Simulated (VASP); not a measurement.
# Ti3In (Pm-3m) in VASP: a series of runs

The runs below take Ti3In through single point, with PBEsol.

All numbers are computed with VASP 6.6.1; they aren't measurements. Logs are shortened: lines on timing, memory, paths and dates and some standing lists are left out, and cuts for length are marked.

### 1 The cell of the first run

It takes space group Pm-3m (No. 221, cubic). Conventional cell: a = 4.013 Å, b = 4.013 Å, c = 4.013 Å, α = 90.00°, β = 90.00°, γ = 90.00°. Within 3.7 Å of Ti (site symmetry 4/mmm) lie 8 Ti at 2.84 Å and 4 In at 2.84 Å. Within 3.7 Å of In (site symmetry m-3m) lie 12 Ti at 2.84 Å.

### 2 Single point, PBEsol

The input, INCAR:

```
SYSTEM = Ti3In
ALGO = Normal
EDIFF = 1E-6
ENCUT = 520
GGA = PS
ISIF = 2
ISMEAR = -1
LASPH = .True.
LCHARG = .False.
LREAL = .False.
LWAVE = .False.
NBANDS = 32
NELM = 80
PREC = Accurate
SIGMA = 0.1
```

The input, KPOINTS:

```
k-points
0
Gamma
  6 6 6
  0 0 0
```

The input, POSCAR:

```
Ti3In
1.0
    4.0127940140      0.0000000000      0.0000000000
    0.0000000000      4.0127940140      0.0000000000
    0.0000000000      0.0000000000      4.0127940140
Ti In
3 1
Direct
    0.0000000000      0.5000000000      0.5000000000
    0.5000000000      0.0000000000      0.5000000000
    0.5000000000      0.5000000000      0.0000000000
    0.0000000000      0.0000000000      0.0000000000
```

Potentials or basis: VASP PAW PBE potentials, release 64 (Ti_sv, In_d).

On the command line:

```
$ cat potpaw_PBE.64/Ti_sv/POTCAR potpaw_PBE.64/In_d/POTCAR > POTCAR
$ mpirun -np 1 vasp_std > vasp.out
```

OUTCAR:

```text
SYSTEM = Ti3In
   EDIFF = 1E-6
   ENCUT = 520
   GGA = PS
   ISIF = 2
   ISMEAR = -1
   LASPH = .True.
   LREAL = .False.
   NELM = 80
   PREC = Accurate

 ion  position               nearest neighbor table
   1  0.000  0.500  0.500-   2 2.84   3 2.84   4 2.84   3 2.84   4 2.84   2 2.84   4 2.84   4 2.84
                             2 2.84   3 2.84   3 2.84   2 2.84
   2  0.500  0.000  0.500-   1 2.84   3 2.84   4 2.84   3 2.84   4 2.84   1 2.84   3 2.84   3 2.84
                             1 2.84   4 2.84   4 2.84   1 2.84
   3  0.500  0.500  0.000-   1 2.84   2 2.84   4 2.84   1 2.84   2 2.84   2 2.84   4 2.84   2 2.84
                             1 2.84   4 2.84   1 2.84   4 2.84
   4  0.000  0.000  0.000-   1 2.84   2 2.84   3 2.84   1 2.84   2 2.84   1 2.84   3 2.84   1 2.84
                             2 2.84   3 2.84   2 2.84   3 2.84

  LATTYP: Found a simple cubic cell.
 ALAT       =     4.0127940140

  Lattice vectors:

 A1 = (   4.0127940140,   0.0000000000,   0.0000000000)
 A2 = (   0.0000000000,   4.0127940140,   0.0000000000)
 A3 = (   0.0000000000,   0.0000000000,   4.0127940140)

Analysis of symmetry for initial positions (statically):
=====================================================================
 Subroutine PRICEL returns:
 Original cell was already a primitive cell.

 Routine SETGRP: Setting up the symmetry group for a
 simple cubic supercell.

 Subroutine GETGRP returns: Found 48 space group operations
 (whereof 48 operations were pure point group operations)
 out of a pool of 48 trial point group operations.

The static configuration has the point symmetry O_h .

Analysis of symmetry for dynamics (positions and initial velocities):
=====================================================================
 Subroutine PRICEL returns:
 Original cell was already a primitive cell.

 Routine SETGRP: Setting up the symmetry group for a
 simple cubic supercell.

 Subroutine GETGRP returns: Found 48 space group operations
 (whereof 48 operations were pure point group operations)
 out of a pool of 48 trial point group operations.

The dynamic configuration has the point symmetry O_h .

 Subroutine INISYM returns: Found 48 space group operations
 (whereof 48 operations are pure point group operations),
 and found     1 'primitive' translations

----------------------------------------------------------------------------------------

                                     Primitive cell

  volume of cell :      64.6161

  direct lattice vectors                    reciprocal lattice vectors
     4.012794014  0.000000000  0.000000000     0.249202924  0.000000000  0.000000000
     0.000000000  4.012794014  0.000000000     0.000000000  0.249202924  0.000000000
     0.000000000  0.000000000  4.012794014     0.000000000  0.000000000  0.249202924

  length of vectors
     4.012794014  4.012794014  4.012794014     0.249202924  0.249202924  0.249202924

  position of ions in fractional coordinates (direct lattice)
     0.000000000  0.500000000  0.500000000
     0.500000000  0.000000000  0.500000000
     0.500000000  0.500000000  0.000000000
     0.000000000  0.000000000  0.000000000

  ion indices of the primitive-cell ions
   primitive index   ion index
                 1           1
                 2           2
                 3           3
                 4           4

----------------------------------------------------------------------------------------

 KPOINTS: k-points

Automatic generation of k-mesh.
 Grid dimensions read from file:
 generate k-points for:    6    6    6

 Generating k-lattice:

  Cartesian coordinates                     Fractional coordinates (reciprocal lattice)
     0.041533821  0.000000000  0.000000000     0.166666667  0.000000000  0.000000000
     0.000000000  0.041533821  0.000000000     0.000000000  0.166666667  0.000000000
     0.000000000  0.000000000  0.041533821     0.000000000  0.000000000  0.166666667

  Length of vectors
     0.041533821  0.041533821  0.041533821

  Shift w.r.t. Gamma in fractional coordinates (k-lattice)
     0.000000000  0.000000000  0.000000000

 Subroutine IBZKPT returns following result:
 ===========================================

 Found     20 irreducible k-points:

 Following reciprocal coordinates:
            Coordinates               Weight
  0.000000  0.000000  0.000000      1.000000
  0.166667  0.000000  0.000000      6.000000
  0.333333  0.000000  0.000000      6.000000
  0.500000  0.000000  0.000000      3.000000
  0.166667  0.166667  0.000000     12.000000
  0.333333  0.166667  0.000000     24.000000
[... 12 lines left out ...]
  0.500000  0.500000  0.333333      6.000000
  0.500000  0.500000  0.500000      1.000000
   k-points           NKPTS =     20   k-points in BZ     NKDIM =     20   number of bands    NBANDS=     32
   number of dos      NEDOS =    301   number of ions     NIONS =      4
   total plane-waves  NPLWV =  27000
   dimension x,y,z NGX =    30 NGY =   30 NGZ =   30
   dimension x,y,z NGXF=    60 NGYF=   60 NGZF=   60
   ions per type =               3   1
   NGX,Y,Z   is equivalent  to a cutoff of  12.43, 12.43, 12.43 a.u.
   NGXF,Y,Z  is equivalent  to a cutoff of  24.86, 24.86, 24.86 a.u.
 SYSTEM =  Ti3In
   PREC   = accura    normal or accurate (medium, high low for compatibility)
   ISTART =      0    job   : 0-new  1-cont  2-samecut
   ICHARG =      2    charge: 1-file 2-atom 10-const
   ISPIN  =      1    spin polarized calculation?
   LNONCOLLINEAR =      F non collinear calculations
   LSORBIT =      F    spin-orbit coupling
   LASPH  =      T    aspherical Exc in radial PAW
   ENCUT  =  520.0 eV  38.22 Ry    6.18 a.u.   7.46  7.46  7.46*2*pi/ulx,y,z
   NELM   =     80;   NELMIN=  2; NELMDL= -5     # of ELM steps
   EDIFF  = 0.1E-05   stopping-criterion for ELM
   LREAL  =      F    real-space projection
   EDIFFG = 0.1E-04   stopping-criterion for IOM
   NSW    =      0    number of steps for IOM
   IBRION =     -1    ionic relax: 0-MD 1-quasi-New 2-CG
   NFREE  =      0    steps in history (QN), initial steepest desc. (CG)
   ISIF   =      2    stress and relaxation
   ISYM   =      2    0-nonsym 1-usesym 2-fastsym
   POTIM  = 0.5000    time-step for ionic-motion
   TEBEG  =    0.0;   TEEND  =   0.0 temperature during run
   PSTRESS=    0.0 pullay stress
   NELECT =      49.0000    total number of electrons
   NUPDOWN=      -1.0000    fix difference up-down
   EMIN   =  10.00;   EMAX   =-10.00  energy-range for DOS
   EFERMI =   0.00;   METHOD = LEGACY
   ISMEAR =    -1;   SIGMA  =   0.10  broadening in eV -4-tet -1-fermi 0-gaus
   EFERMI_NEDOS =   21; number of points for ismear=-14 and -15
   IALGO  =     38    algorithm
   IMIX   =      4    mixing-type and parameters
     AMIX     =   0.40;   BMIX     =  1.00
     AMIX_MAG =   1.60;   BMIX_MAG =  1.00
  volume/ion in A,a.u.               =      16.15       109.01
  Fermi-wavevector in a.u.,A,eV,Ry     =   1.492886  2.821146 30.323423  2.228709
  Thomas-Fermi vector in A             =   2.605357
   LORBIT       =      0    0 simple, 1 ext, 2 COOP (PROOUT), +10 PAW based schemes
   GGA     = PS    functional components
   LHFCALC =     F    Hartree Fock is set to
   AEXX    =    0.0000 exact exchange contribution
   IVDW    =     0    specifies the selected vdW correction
   LEPSILON=     F    determine dielectric tensor
   LRPA    =     F    only Hartree local field effects (RPA)
 non-spin polarized calculation
  energy-cutoff  :      520.00
  volume of cell :       64.62
 maximum number of plane-waves:      1755
 NGX is ok and might be reduce to    30
   NGX = 15   NGY = 15   NGZ = 15

 number of electron      48.9999996 magnetization

 Free energy of the ion-electron system (eV)
  ---------------------------------------------------
  ext. energy  EPLUGINS =         0.00000000
  ---------------------------------------------------
  free energy    TOTEN  =       -28.58611710 eV

  energy without entropy =      -28.44333517  energy(sigma->0) =      -28.51472613

 E-fermi :  10.0575     XC(G=0): -12.2190

 val. band max:        9.9695796334   @ k =   0.3333   0.3333   0.3333
 cond. band min:      10.0685729707   @ k =   0.3333   0.3333   0.0000
 fundamental gap:      0.0989933373
 Fermi energy:        10.0575141839

 k-point     1 :       0.0000    0.0000    0.0000
  band No.  band energies     occupation
      1     -46.2870      2.00000
      2     -46.1193      2.00000
      3     -46.1193      2.00000
      4     -22.8707      2.00000
      5     -22.8707      2.00000
      6     -22.8707      2.00000
[... 24 lines left out ...]
     31      13.2302      0.00000
     32      13.2302      0.00000

 k-point     2 :       0.1667    0.0000    0.0000
  band No.  band energies     occupation
      1     -46.2770      2.00000
      2     -46.1292      2.00000
      3     -46.1191      2.00000
      4     -22.8493      2.00000
      5     -22.8493      2.00000
      6     -22.8409      2.00000
[... 24 lines left out ...]
     31      12.9818      0.00000
     32      13.2002      0.00000

 k-point     3 :       0.3333    0.0000    0.0000
  band No.  band energies     occupation
      1     -46.2514      2.00000
      2     -46.1547      2.00000
      3     -46.1188      2.00000
      4     -22.7966      2.00000
      5     -22.7966      2.00000
      6     -22.7631      2.00000
[... 24 lines left out ...]
     31      12.3173      0.00000
     32      12.6795      0.00000

 k-point     4 :       0.5000    0.0000    0.0000
  band No.  band energies     occupation
      1     -46.2308      2.00000
      2     -46.1752      2.00000
      3     -46.1187      2.00000
      4     -22.7597      2.00000
      5     -22.7597      2.00000
      6     -22.7022      2.00000
[... 514 lines left out ...]
     31      12.4304      0.00000
     32      12.4755      0.00000

 k-point    19 :       0.5000    0.5000    0.3333
  band No.  band energies     occupation
      1     -46.1739      2.00000
      2     -46.1739      2.00000
      3     -46.1739      2.00000
      4     -22.9142      2.00000
      5     -22.8959      2.00000
      6     -22.8594      2.00000
[... 24 lines left out ...]
     31      12.1849      0.00000
     32      12.4744      0.00000

 k-point    20 :       0.5000    0.5000    0.5000
  band No.  band energies     occupation
      1     -46.1737      2.00000
      2     -46.1737      2.00000
      3     -46.1737      2.00000
      4     -22.9578      2.00000
      5     -22.8943      2.00000
      6     -22.8943      2.00000
[... 24 lines left out ...]
     31      11.9927      0.00000
     32      12.4614      0.00000

------------------------ aborting loop because EDIFF is reached ----------------------------------------

  FORCE on cell =-STRESS in cart. coord.  units (eV):
  Direction    XX          YY          ZZ          XY          YZ          ZX
  --------------------------------------------------------------------------------------
  -------------------------------------------------------------------------------------
  Total        3.9491637      3.9491637      3.9491637      0.0000000     -0.0000000      0.0000000
  in kB       97.9208361     97.9208361     97.9208361      0.0000000     -0.0000000      0.0000000
  external PRESSURE =      97.9208361 kB  Pullay stress =       0.0000000 kB

 VOLUME and BASIS-vectors are now :
 -----------------------------------------------------------------------------
  energy-cutoff  :      520.00
  volume of cell :       64.62
      direct lattice vectors                 reciprocal lattice vectors
     4.012794014  0.000000000  0.000000000     0.249202924  0.000000000  0.000000000
     0.000000000  4.012794014  0.000000000     0.000000000  0.249202924  0.000000000
     0.000000000  0.000000000  4.012794014     0.000000000  0.000000000  0.249202924

 POSITION                                       TOTAL-FORCE (eV/Angst)
 -----------------------------------------------------------------------------------
      0.00000      2.00640      2.00640         0.000000      0.000000      0.000000
      2.00640      0.00000      2.00640         0.000000      0.000000      0.000000
      2.00640      2.00640      0.00000         0.000000      0.000000      0.000000
      0.00000      0.00000      0.00000         0.000000      0.000000      0.000000
 -----------------------------------------------------------------------------------
    total drift:                                0.000000      0.000000     -0.000000

  FREE ENERGIE OF THE ION-ELECTRON SYSTEM (eV)
  ---------------------------------------------------
  free  energy   TOTEN  =       -28.5861170962 eV

  energy  without entropy=      -28.4433351684  energy(sigma->0) =      -28.51472613
```

Run time: 31 s. Hardware: 1 thread of Intel Xeon Platinum 8375C at 2.90GHz (Ice Lake), shared host; peak memory 0.18 GiB.

What came out:

| Quantity | Value |
| --- | --- |
| Free energy | -28.5861 eV |
| Pressure | 9.8 GPa |
| Band gap on the k mesh | zero (an odd number of electrons rules out a gap without spin polarisation) |

Caveat: the cell stands under pressure; the PAW data sets were made with another functional, which shifts forces and pressure a little; spin-orbit coupling is left out, which moves the levels of the heavy elements.

### 3 Single point, PBEsol

This run uses another cell than the first one, of 16.60 Å³/atom.

The input, INCAR:

```
  ALGO = Normal
  EDIFF = 1E-7
  ENCUT = 520
  GGA = PS
  ISIF = 2
  ISMEAR = -1
  LASPH = T
  LCHARG = F
  LREAL = F
  LWAVE = F
  NBANDS = 32
  NELM = 80
  PREC = Accurate
  SIGMA = 0.1
```

The input, KPOINTS:

```
k-points
0
Gamma
  6 6 6
```

The input, POSCAR:

```
Ti3In
1.0
    4.0496106945      0.0000000000      0.0000000000
    0.0000000000      4.0496106945      0.0000000000
    0.0000000000      0.0000000000      4.0496106945
Ti In
3 1
Direct
    0.0000000000      0.5000000000      0.5000000000
    0.5000000000      0.0000000000      0.5000000000
    0.5000000000      0.5000000000      0.0000000000
    0.0000000000      0.0000000000      0.0000000000
```

Potentials or basis: VASP PAW PBE potentials, release 64 (Ti_sv, In_d).

On the command line:

```
$ cat potpaw_PBE.64/Ti_sv/POTCAR potpaw_PBE.64/In_d/POTCAR > POTCAR
$ mpirun -np 1 vasp_std > vasp.out
```

Wall time 35 s (1 thread of Intel Xeon Platinum 8375C at 2.90GHz (Ice Lake), shared host); peak memory 0.18 GiB.

The run converged. Its results:

* Free energy: -28.6739 eV
* Pressure: 5.8 GPa
* Band gap on the k mesh: zero (an odd number of electrons rules out a gap without spin polarisation)

Levels at points of the mesh, in eV from the Fermi level:
```csv
k point,band 22,band 23,band 24,band 25,band 26,band 27
"(0.00, 0.00, 0.00)",-1.05,-1.05,-1.05,0.90,0.90,0.90
"(0.50, 0.00, 0.00)",-1.48,-0.73,-0.16,0.55,0.55,0.82
"(0.50, 0.50, 0.00)",-1.42,-0.44,-0.30,-0.30,0.75,0.75
"(0.50, 0.50, 0.50)",-1.48,-1.48,-1.48,0.61,0.61,0.61
```

Caveat: the cell stands under pressure; the PAW data sets were made with another functional, which shifts forces and pressure a little; spin-orbit coupling is left out, which moves the levels of the heavy elements.

### 4 Single point, PBEsol

This run uses another cell than the first one, of 17.05 Å³/atom.

The input, INCAR:

```
SYSTEM = Ti3In
PREC     = Accurate       ! precision mode
ENCUT    = 520            ! plane-wave cutoff, eV
EDIFF    = 1E-6           ! SCF threshold, eV
ISMEAR   = -1             ! smearing method
SIGMA    = 0.1            ! smearing width, eV
LREAL    = .FALSE.        ! projectors in reciprocal space
LASPH    = .TRUE.         ! aspherical terms in the spheres
NELM     = 80             ! most SCF steps
ALGO     = Normal         ! electronic algorithm
ISIF     = 2              ! what is computed and relaxed
LWAVE    = .FALSE.        ! write WAVECAR
LCHARG   = .FALSE.        ! write CHGCAR
GGA      = PS             ! functional
NBANDS   = 32             ! bands
```

The input, KPOINTS:

```
regular mesh
0
G
  6 6 6
  0 0 0
```

The input, POSCAR:

```
Ti3In
1.0
    4.0857698461      0.0000000000      0.0000000000
    0.0000000000      4.0857698461      0.0000000000
    0.0000000000      0.0000000000      4.0857698461
Ti In
3 1
Direct
    0.0000000000      0.5000000000      0.5000000000
    0.5000000000      0.0000000000      0.5000000000
    0.5000000000      0.5000000000      0.0000000000
    0.0000000000      0.0000000000      0.0000000000
```

On the command line:

```
$ cat potpaw_PBE.64/Ti_sv/POTCAR potpaw_PBE.64/In_d/POTCAR > POTCAR
$ mpirun -np 1 vasp_std > vasp.out
```

It took 34 s on 1 thread of Intel Xeon Platinum 8375C at 2.90GHz (Ice Lake), shared host; peak memory 0.18 GiB.

Results (log left out):

- Free energy: -28.7199 eV
- Pressure: 2.3 GPa
- Band gap on the k mesh: zero (an odd number of electrons rules out a gap without spin polarisation)

Levels at points of the mesh, in eV from the Fermi level:
| k point | band 21 | band 22 | band 23 | band 24 | band 25 | band 26 | band 27 | band 28 |
| --- | --- | --- | --- | --- | --- | --- | --- | --- |
| (0.00, 0.00, 0.00) | -1.43 | -1.01 | -1.01 | -1.01 | 0.85 | 0.85 | 0.85 | 1.82 |
| (0.50, 0.00, 0.00) | -1.44 | -1.44 | -0.69 | -0.15 | 0.53 | 0.53 | 0.80 | 1.23 |
| (0.50, 0.50, 0.00) | -1.67 | -1.44 | -0.42 | -0.28 | -0.28 | 0.73 | 0.73 | 1.51 |
| (0.50, 0.50, 0.50) | -1.79 | -1.48 | -1.48 | -1.48 | 0.60 | 0.60 | 0.60 | 0.74 |

Caveat: the PAW data sets were made with another functional, which shifts forces and pressure a little; spin-orbit coupling is left out, which moves the levels of the heavy elements.

### 5 Overview

| cell | gap on the mesh (eV) | pressure (GPa) |
| --- | --- | --- |
| a = 4.013 Å, 4 atoms | none | 9.8 |
| a = 4.050 Å, 4 atoms | none | 5.8 |
| a = 4.086 Å, 4 atoms | none | 2.3 |

Alike in all rows: task single point; level PBEsol; potentials or basis VASP PAW PBE potentials, release 64 (Ti_sv, In_d); no spin polarisation; k mesh 6 × 6 × 6; cutoff (eV) 520; smearing fermi-dirac 0.1 eV.

Caveats: the PAW data sets were made with another functional, which shifts forces and pressure a little; spin-orbit coupling is left out, which moves the levels of the heavy elements; the cell stands under pressure (at least some runs).

Absolute energies hang on the potentials; compare differences alone.
